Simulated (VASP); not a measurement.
Ca3PbO:

```
Pb Ca O
1.0
     4.84700    0.00000    0.00000
     0.00000    4.84700    0.00000
     0.00000    0.00000    4.84700
Pb Ca O
1 3 1
Direct
  0.00000 0.00000 0.00000
  0.50000 0.50000 0.00000
  0.50000 0.00000 0.50000
  0.00000 0.50000 0.50000
  0.50000 0.50000 0.50000
```

| Property | Result |
| --- | --- |
| Program | VASP 6.6.1 |
| Task | relaxation of cell and atoms |
| Functional | BEEF-vdW |
| Potentials or basis | VASP PAW PBE potentials, release 64 (Pb_d, Ca_sv, O) |
| Cutoff | 600 eV |
| k mesh | 6 × 6 × 6 |
| Occupations | fermi-dirac, width 0.05 eV |
| Spin | no spin polarisation |

At the start: pressure 2.0 GPa; volume 22.77 Å³/atom.

Q: Where does the relaxation end?

A: Over 3 steps the energy falls by 5.3 meV/atom and the volume is 23.66 Å³/atom (+3.9 %); space group Pm-3m (No. 221, to 0.05 Å).

Step by step:
| step | energy change (eV) | largest force (eV/Å) | pressure (GPa) | volume (Å³) |
| --- | --- | --- | --- | --- |
| 1 | 0.0000 | 0.0000 | 1.97 | 113.87 |
| 2 | -0.0262 | 0.0000 | -0.10 | 118.56 |
| 3 | -0.0263 | 0.0000 | 0.00 | 118.30 |

Final structure:
```
Pb Ca O
1.0
     4.90908    0.00000    0.00000
     0.00000    4.90908    0.00000
     0.00000    0.00000    4.90908
Pb Ca O
1 3 1
Cartesian
  0.0000 0.0000 0.0000
  2.4545 2.4545 0.0000
  2.4545 0.0000 2.4545
  0.0000 2.4545 2.4545
  2.4545 2.4545 2.4545
```

Caveat: the PAW data sets were made with another functional, which shifts forces and pressure a little.

Timing: the BEEF-vdW cell relaxation behind this (5 atoms in its input) took 3.9 min on one MPI rank of Intel Xeon 6975P-C (Granite Rapids). Command: `mpirun -np 1 vasp_std > vasp.out`. The host was shared with other jobs.
